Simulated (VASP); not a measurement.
## YbGe2: energy above the lowest point against volume scale, fitted and tested on a withheld row

System: YbGe2, 1 Yb and 2 Ge in the cell, space group P6/mmm. It takes the structure of COD entry 1540298, YbSi2 (space group 191 there), with some of its atoms replaced by other elements, volume scaled by an estimate. From the study “A VASP study of YbGe2 (RPBE + D4): structure first, properties next”.

Method: RPBE with D4, spin-polarised from a ferromagnetic start; plane waves and PAW (Yb, Ge_d); invented cell (VASP 6.6.1). Settings shared by all rows: PAW datasets (Yb, Ge_d), PAW release PBE 64, 5×5×5 k-mesh, ENCUT 450 eV, ISMEAR -1, SIGMA 0.05 eV, starting moments 1 0 0 μB. Spin-orbit coupling is left out, and with elements this heavy it would split and shift bands near the Fermi level. The k-sampling is coarse for a metal, so the Fermi level, moments, pressures and the shape of the cell carry errors. All values are for a static lattice at zero temperature.

The table, with one value held back:

| volume scale | energy above the lowest point (meV/atom) |
| --- | --- |
| 0.94 | 17.46 |
| 0.96 | ? |
| 0.98 | 2.34 |
| 1 | 0.00 |
| 1.02 | 0.61 |
| 1.04 | 3.99 |
| 1.06 | 9.73 |

**Question.** What energy above the lowest point should the row at volume scale = 0.96 hold? Fit a suitable law to the other rows.

**Law.** Energy against volume follows the Birch–Murnaghan form, which is a polynomial in the Eulerian strain: third order, a cubic in t = (V/1)^(−2/3) − 1. In symbols, E = c0 + c1 t + c2 t² + c3 t³, with energy above the lowest point in meV/atom.

**Fit.** Least squares on 6 rows gives c0 = -0.012737, c1 = 60.0767, c2 = 8355.1 and c3 = 1675.7.

| volume scale | t | computed | fit | computed − fit |
| --- | --- | --- | --- | --- |
| 0.94 | 0.042113 | 17.46 | 17.460 | 0.000 |
| 0.98 | 0.01356 | 2.34 | 2.342 | -0.002 |
| 1 | 0 | 0.00 | -0.013 | 0.013 |
| 1.02 | -0.013115 | 0.61 | 0.633 | -0.023 |
| 1.04 | -0.025808 | 3.99 | 3.973 | 0.017 |
| 1.06 | -0.038101 | 9.73 | 9.735 | -0.005 |

The slope vanishes at t = -0.003599, so the minimum lies at V = 1 × (1 + t)^(−3/2) = 1.005.

Shape and fractional positions are held, so this modulus can lie above that of a cell free to relax.

**Prediction.** At volume scale = 0.96, t = 0.027588, so the law predicts 8.039 meV/atom. The computed value is 8.14 meV/atom, 0.101 above the prediction. The row lies between fitted rows, so this is an interpolation. The miss is 7.9 times the rms residual of the fit, 0.013.

Wall times in the study that this comes from, which may hold more runs than are used here (VASP, SCF, RPBE+D4, spin-polarised, YbGe2, 3 atoms, k-mesh 5×5×5, cutoff 450 eV): 7 runs, 44 to 72 s each, on 1 MPI rank of AMD EPYC 9R45 (Zen 5), shared host.

[Hosts, paths, dates, database ids (printed as entryN), source tags and the programs' standing remarks are cut or masked in the printed files.]

[A measured line is paired with the nearest computed mode of its activity, which favours agreement.]

[In band tables of VASP the shares of atoms and orbitals are scaled to a sum of 1 inside the atoms' spheres.]
